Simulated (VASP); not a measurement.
# K3ScV2O8 (P1) in VASP: a series of runs, part 2 of 2

VASP 6.6.1. The steps go on from the part before.

### 3 Single point, PBEsol, collinear spin, ferromagnetic start

INCAR

```
SYSTEM = K3ScV2O8
ALGO = Normal ; EDIFF = 1E-6
ENCUT = 520 ; GGA = PS
ISIF = 2 ; ISMEAR = -1
ISPIN = 2 ; LASPH = .True.
LCHARG = .False. ; LMAXMIX = 4
LORBIT = 11 ; LREAL = .False.
LWAVE = .False. ; MAGMOM = 0 0 0 0 1.5 1.5 0 0 0 0 0 0 0 0
NBANDS = 73 ; NELM = 150
PREC = Accurate ; SIGMA = 0.05
```

KPOINTS

```
k-points
0
Gamma
  2 2 1
  0 0 0
```

POSCAR

```
K3ScV2O8
1.0
    5.9506010000      0.0000000000      0.0000000000
   -2.9753000000      5.1533710000      0.0000000000
    0.0000000000      0.0000000000      7.6365980000
K Sc V O
3 1 2 8
Direct
    0.2630032951      0.7428923708      0.7842628354
    0.6376021321      0.2832708920      0.2955504532
   -0.0551251531      0.0590099180     -0.0436843736
   -0.0317669633     -0.0427293125      0.4892623653
    0.2941532277      0.5992970427      0.2814735043
    0.6604721242      0.3452109309      0.7231099503
    0.3163676811      0.6101831209      0.0624099894
    0.6311572646      0.3073522166      0.9435353282
    0.1355252498      0.7438432048      0.3631198081
    0.8038004337      0.1552770022      0.6515728601
    0.1314234132      0.2665439767      0.3331064435
    0.8476153109      0.6715022070      0.6930180167
    0.6113004949      0.7711845314      0.3591258830
    0.3717102436      0.2373203870      0.6372863938
```

Potentials or basis: VASP PAW PBE potentials, release 64 (K_sv, Sc_sv, V_sv, O).

Started as:

```console
$ cat potpaw_PBE.64/K_sv/POTCAR potpaw_PBE.64/Sc_sv/POTCAR potpaw_PBE.64/V_sv/POTCAR potpaw_PBE.64/O/POTCAR > POTCAR
$ mpirun -np 1 vasp_std > vasp.out
```

OUTCAR:

```text
SYSTEM = K3ScV2O8
   EDIFF = 1E-6
   ENCUT = 520
   GGA = PS
   ISIF = 2
   ISMEAR = -1
   ISPIN = 2
   LASPH = .True.
   LORBIT = 11
   LREAL = .False.
   NELM = 150
   PREC = Accurate

 ion  position               nearest neighbor table
   1  0.263  0.743  0.784-   7 2.34  12 2.39   6 3.19   6 3.19   4 3.47   3 3.52   3 3.75   3 3.76

   2  0.638  0.283  0.296-   8 2.69   6 3.28   3 3.78
   3  0.945  0.059  0.956-  10 2.63   1 3.52   1 3.75   1 3.76   2 3.78
   4  0.968  0.957  0.489-  11 1.99  13 2.09  12 2.15   9 2.19  10 2.24  14 2.41   1 3.47
   5  0.294  0.599  0.281-   7 1.68   9 1.68  13 1.74  11 1.76
   6  0.660  0.345  0.723-  14 1.64   8 1.70  12 1.70  10 1.81   1 3.19   1 3.19   2 3.28
   7  0.316  0.610  0.062-   5 1.68   1 2.34
   8  0.631  0.307  0.944-   6 1.70   2 2.69
   9  0.136  0.744  0.363-   5 1.68   4 2.19
  10  0.804  0.155  0.652-   6 1.81   4 2.24   3 2.63
  11  0.131  0.267  0.333-   5 1.76   4 1.99
  12  0.848  0.672  0.693-   6 1.70   4 2.15   1 2.39
  13  0.611  0.771  0.359-   5 1.74   4 2.09
  14  0.372  0.237  0.637-   6 1.64   4 2.41

  LATTYP: Found a hexagonal cell.
 ALAT       =     5.9506010000
 C/A-ratio  =     1.2833322214

  Lattice vectors:
[... 802 lines left out ...]
      5.44700      0.30410      7.30300         0.014954      0.057120      0.235809
      2.91340      4.93317      3.73630        -0.789427      0.130216      0.792760
     -0.03270      3.08840      2.14950         1.654722     -0.429551     -0.776423
      2.90310      1.77900      5.52210         2.220922     -1.131714      2.490214
      0.06710      3.14450      0.47660        -0.250065     -0.069316      1.050454
      2.84130      1.58390      7.20540         0.248550     -0.370111     -0.576550
     -1.40670      3.83330      2.77300        -1.612668      0.843873      0.481324
      4.32110      0.80020      4.97580        -0.465966      0.578214     -0.266793
     -0.01100      1.37360      2.54380        -0.055318      0.297156     -0.488601
      3.04590      3.46050      5.29230        -0.290592      1.753839     -1.042160
      1.34310      3.97420      2.74250         0.560184     -0.077560      0.113153
      1.50580      1.22300      4.86670        -2.180945     -1.626278     -1.236855
 -----------------------------------------------------------------------------------
    total drift:                                0.000206      0.000506     -0.002499

  FREE ENERGIE OF THE ION-ELECTRON SYSTEM (eV)
  ---------------------------------------------------
  free  energy   TOTEN  =      -105.6185507890 eV

  energy  without entropy=     -105.6185507889  energy(sigma->0) =     -105.61855079

 total charge

# of ion       s       p       d       tot
------------------------------------------
    1        1.963   5.583   0.054   7.600
    2        1.955   5.573   0.026   7.554
    3        1.951   5.568   0.026   7.545
    4        2.187   6.212   0.943   9.342
    5        2.417   6.467   3.318  12.202
    6        2.429   6.483   3.376  12.288
    7        1.584   3.397   0.000   4.981
    8        1.577   3.383   0.000   4.960
    9        1.570   3.446   0.000   5.017
   10        1.559   3.409   0.000   4.969
   11        1.568   3.459   0.000   5.027
   12        1.570   3.478   0.000   5.048
   13        1.566   3.438   0.000   5.004
   14        1.577   3.438   0.000   5.015
--------------------------------------------------
tot         25.472  63.335   7.744  96.551

 magnetization (x)

# of ion       s       p       d       tot
------------------------------------------
    1        0.000   0.000   0.000   0.000
    2        0.000  -0.000   0.000   0.000
    3        0.000  -0.000   0.000   0.000
    4        0.000   0.000   0.000   0.000
    5       -0.000   0.000  -0.000  -0.000
    6        0.000   0.000  -0.000  -0.000
    7       -0.000  -0.000   0.000  -0.000
    8       -0.000  -0.000   0.000  -0.000
    9       -0.000  -0.000   0.000  -0.000
   10       -0.000  -0.000   0.000  -0.000
   11       -0.000  -0.000   0.000  -0.000
   12       -0.000  -0.000   0.000  -0.000
   13       -0.000  -0.000   0.000  -0.000
   14       -0.000  -0.000   0.000  -0.000
--------------------------------------------------
tot          0.000  -0.000  -0.000  -0.000
```

Run time: 5.6 min. Hardware: 1 thread of Intel Xeon Platinum 8488C (Sapphire Rapids), shared host; peak memory 0.53 GiB.

What came out:

* Free energy: -105.6186 eV
* Pressure: -0.7 GPa
* Largest force: 3.523 eV/Å
* Band gap on the k mesh: 2.93 eV (least direct gap 3.01 eV)
* Net moment: 0.00 μB per cell
* Valence electrons inside the program's atomic spheres: K 7.60, 7.55, 7.54; Sc 9.34; V 12.20, 12.29; O 4.98, 4.96, 5.02, 4.97, 5.03, 5.05, 5.00, 5.01

Forces on the atoms (eV/Å):
```
K    1.069  0.183 -0.655
K   -0.123 -0.139 -0.121
K    0.015  0.057  0.236
Sc  -0.789  0.130  0.793
V    1.655 -0.430 -0.776
V    2.221 -1.132  2.490
O   -0.250 -0.069  1.050
O    0.249 -0.370 -0.577
O   -1.613  0.844  0.481
O   -0.466  0.578 -0.267
O   -0.055  0.297 -0.489
O   -0.291  1.754 -1.042
O    0.560 -0.078  0.113
O   -2.181 -1.626 -1.237
```

Stress tensor (GPa, compression positive):
```
 0.04  1.08  2.41
 1.08 -1.98 -1.75
 2.41 -1.75 -0.25
```

Caveat: the k points lie up to 0.82 Å⁻¹ apart; the atoms stand as in a frame of molecular dynamics; the moments typed at the start vanished in this run; the PAW data sets were made with another functional, which shifts forces and pressure a little.

### 4 Single point, PBEsol, collinear spin, ferromagnetic start

INCAR

```
PREC     = Accurate       # precision mode
ENCUT    = 520            # plane-wave cutoff, eV
EDIFF    = 1E-6           # SCF threshold, eV
ISMEAR   = -1             # smearing method
SIGMA    = 0.05           # smearing width, eV
LREAL    = False          # projectors in reciprocal space
LASPH    = True           # aspherical terms in the spheres
NELM     = 150            # most SCF steps
ALGO     = Normal         # electronic algorithm
ISIF     = 2              # what is computed and relaxed
LWAVE    = False          # write WAVECAR
LCHARG   = False          # write CHGCAR
ISPIN    = 2              # spin polarisation
MAGMOM   = 0 0 0 0 1.5 1.5 0 0 0 0 0 0 0 0 # initial moments
LORBIT   = 11             # projections on sites
LMAXMIX  = 4              # l up to which the mixer works
GGA      = PS             # functional
NBANDS   = 73             # bands
```

KPOINTS

```
regular mesh
0
Gamma
  2 2 1
```

POSCAR

```
K3ScV2O8
1.0
    5.9506010000      0.0000000000      0.0000000000
   -2.9753000000      5.1533710000      0.0000000000
    0.0000000000      0.0000000000      7.6365980000
K Sc V O
3 1 2 8
Direct
    0.3395827825      0.6982225809      0.7584660080
    0.6651733589      0.2989887590      0.3115130586
   -0.0243107593      0.0409828829     -0.0114972662
   -0.0193402739     -0.0304460905      0.5054475828
    0.3074501221      0.6174211016      0.2854936190
    0.6242197020      0.3257091329      0.7370821405
    0.3360349763      0.6510301703      0.0724930133
    0.6374625424      0.2850755360      0.9529767051
    0.1124769410      0.7519932099      0.3398371893
    0.8679208299      0.2221458537      0.6703246655
    0.0859321731      0.2716862419      0.3162402944
    0.8101860902      0.6612758911      0.6795172405
    0.5976696134      0.7413011794      0.3932248365
    0.3346642405      0.1028647074      0.6326639166
```

Started as:

```console
$ cat potpaw_PBE.64/K_sv/POTCAR potpaw_PBE.64/Sc_sv/POTCAR potpaw_PBE.64/V_sv/POTCAR potpaw_PBE.64/O/POTCAR > POTCAR
$ mpirun -np 1 vasp_std > vasp.out
```

Run time: 5.7 min. Hardware: 1 thread of Intel Xeon Platinum 8488C (Sapphire Rapids), shared host; peak memory 0.53 GiB.

Results (log left out):

```yaml
Free_energy: -105.3264 eV
Pressure: -4.9 GPa
Largest_force: 5.396 eV/Å
Band_gap_on_the_k_mesh: 2.42 eV (least direct gap 2.46 eV)
Net_moment: 0.00 μB per cell
Valence_electrons_inside_the_program's_atomic_spheres: K 7.57, 7.54 (each value once); Sc 9.32; V 12.15, 11.93; O 5.00, 4.95, 4.98, 4.91, 4.99, 5.01 (each value once)
```

Forces on the atoms (eV/Å):
```
K   -0.177 -0.180 -0.694
K   -0.243 -0.051 -0.115
K   -0.064  0.021  0.127
Sc  -0.459  0.152 -0.631
V   -2.501 -1.663  0.261
V    5.395  0.051 -0.085
O    0.737  0.153 -0.509
O   -1.129  0.064 -0.856
O    0.417  0.539  0.611
O   -2.115 -0.123  0.144
O    1.038  0.600  0.347
O   -0.818 -1.256  0.823
O    0.261  0.528  0.077
O   -0.340  1.165  0.501
```

Stress tensor (GPa, compression positive):
```
-7.43  0.36  0.55
 0.36 -6.75 -0.82
 0.55 -0.82 -0.47
```

Levels at points of the mesh, in eV from the valence-band top:
Spin up:
```csv
k point,band 54,band 55,band 56,band 57,band 58,band 59
"(0.00, 0.00, 0.00)",-0.40,-0.27,-0.04,2.42,2.73,3.28
"(0.50, 0.00, 0.00)",-0.46,-0.40,0.00,2.64,2.86,3.36
"(0.00, 0.50, 0.00)",-0.62,-0.31,-0.14,2.63,2.88,3.39
"(0.50, 0.50, 0.00)",-0.55,-0.40,-0.18,2.79,2.87,3.47
```
Spin down:
```csv
k point,band 54,band 55,band 56,band 57,band 58,band 59
"(0.00, 0.00, 0.00)",-0.40,-0.27,-0.04,2.42,2.73,3.28
"(0.50, 0.00, 0.00)",-0.46,-0.40,0.00,2.64,2.86,3.36
"(0.00, 0.50, 0.00)",-0.62,-0.31,-0.14,2.63,2.88,3.39
"(0.50, 0.50, 0.00)",-0.55,-0.40,-0.18,2.79,2.87,3.47
```

Caveat: the k points lie up to 0.82 Å⁻¹ apart; the atoms stand as in a frame of molecular dynamics; the moments typed at the start vanished in this run; the PAW data sets were made with another functional, which shifts forces and pressure a little.

### 5 Overview

| cell | gap on the mesh (eV) | pressure (GPa) | moment (μB) | largest force (eV/Å) |
| --- | --- | --- | --- | --- |
| as given, atomic positions A | 3.07 | -0.1 | 0.00 | 3.28 |
| as given, atomic positions B | 2.93 | -0.7 | 0.00 | 3.52 |
| as given, atomic positions C | 2.42 | -4.9 | 0.00 | 5.40 |

Alike in all rows: task single point; level PBEsol; potentials or basis VASP PAW PBE potentials, release 64 (K_sv, Sc_sv, V_sv, O); spin collinear, ferromagnetic start; k mesh 2 × 2 × 1; cutoff (eV) 520; smearing fermi-dirac 0.05 eV.

Caveats: all runs use coarse meshes; the atoms stand as in a frame of molecular dynamics; the moments typed at the start vanished in this run; the PAW data sets were made with another functional, which shifts forces and pressure a little.

Absolute energies hang on the potentials; compare differences alone.
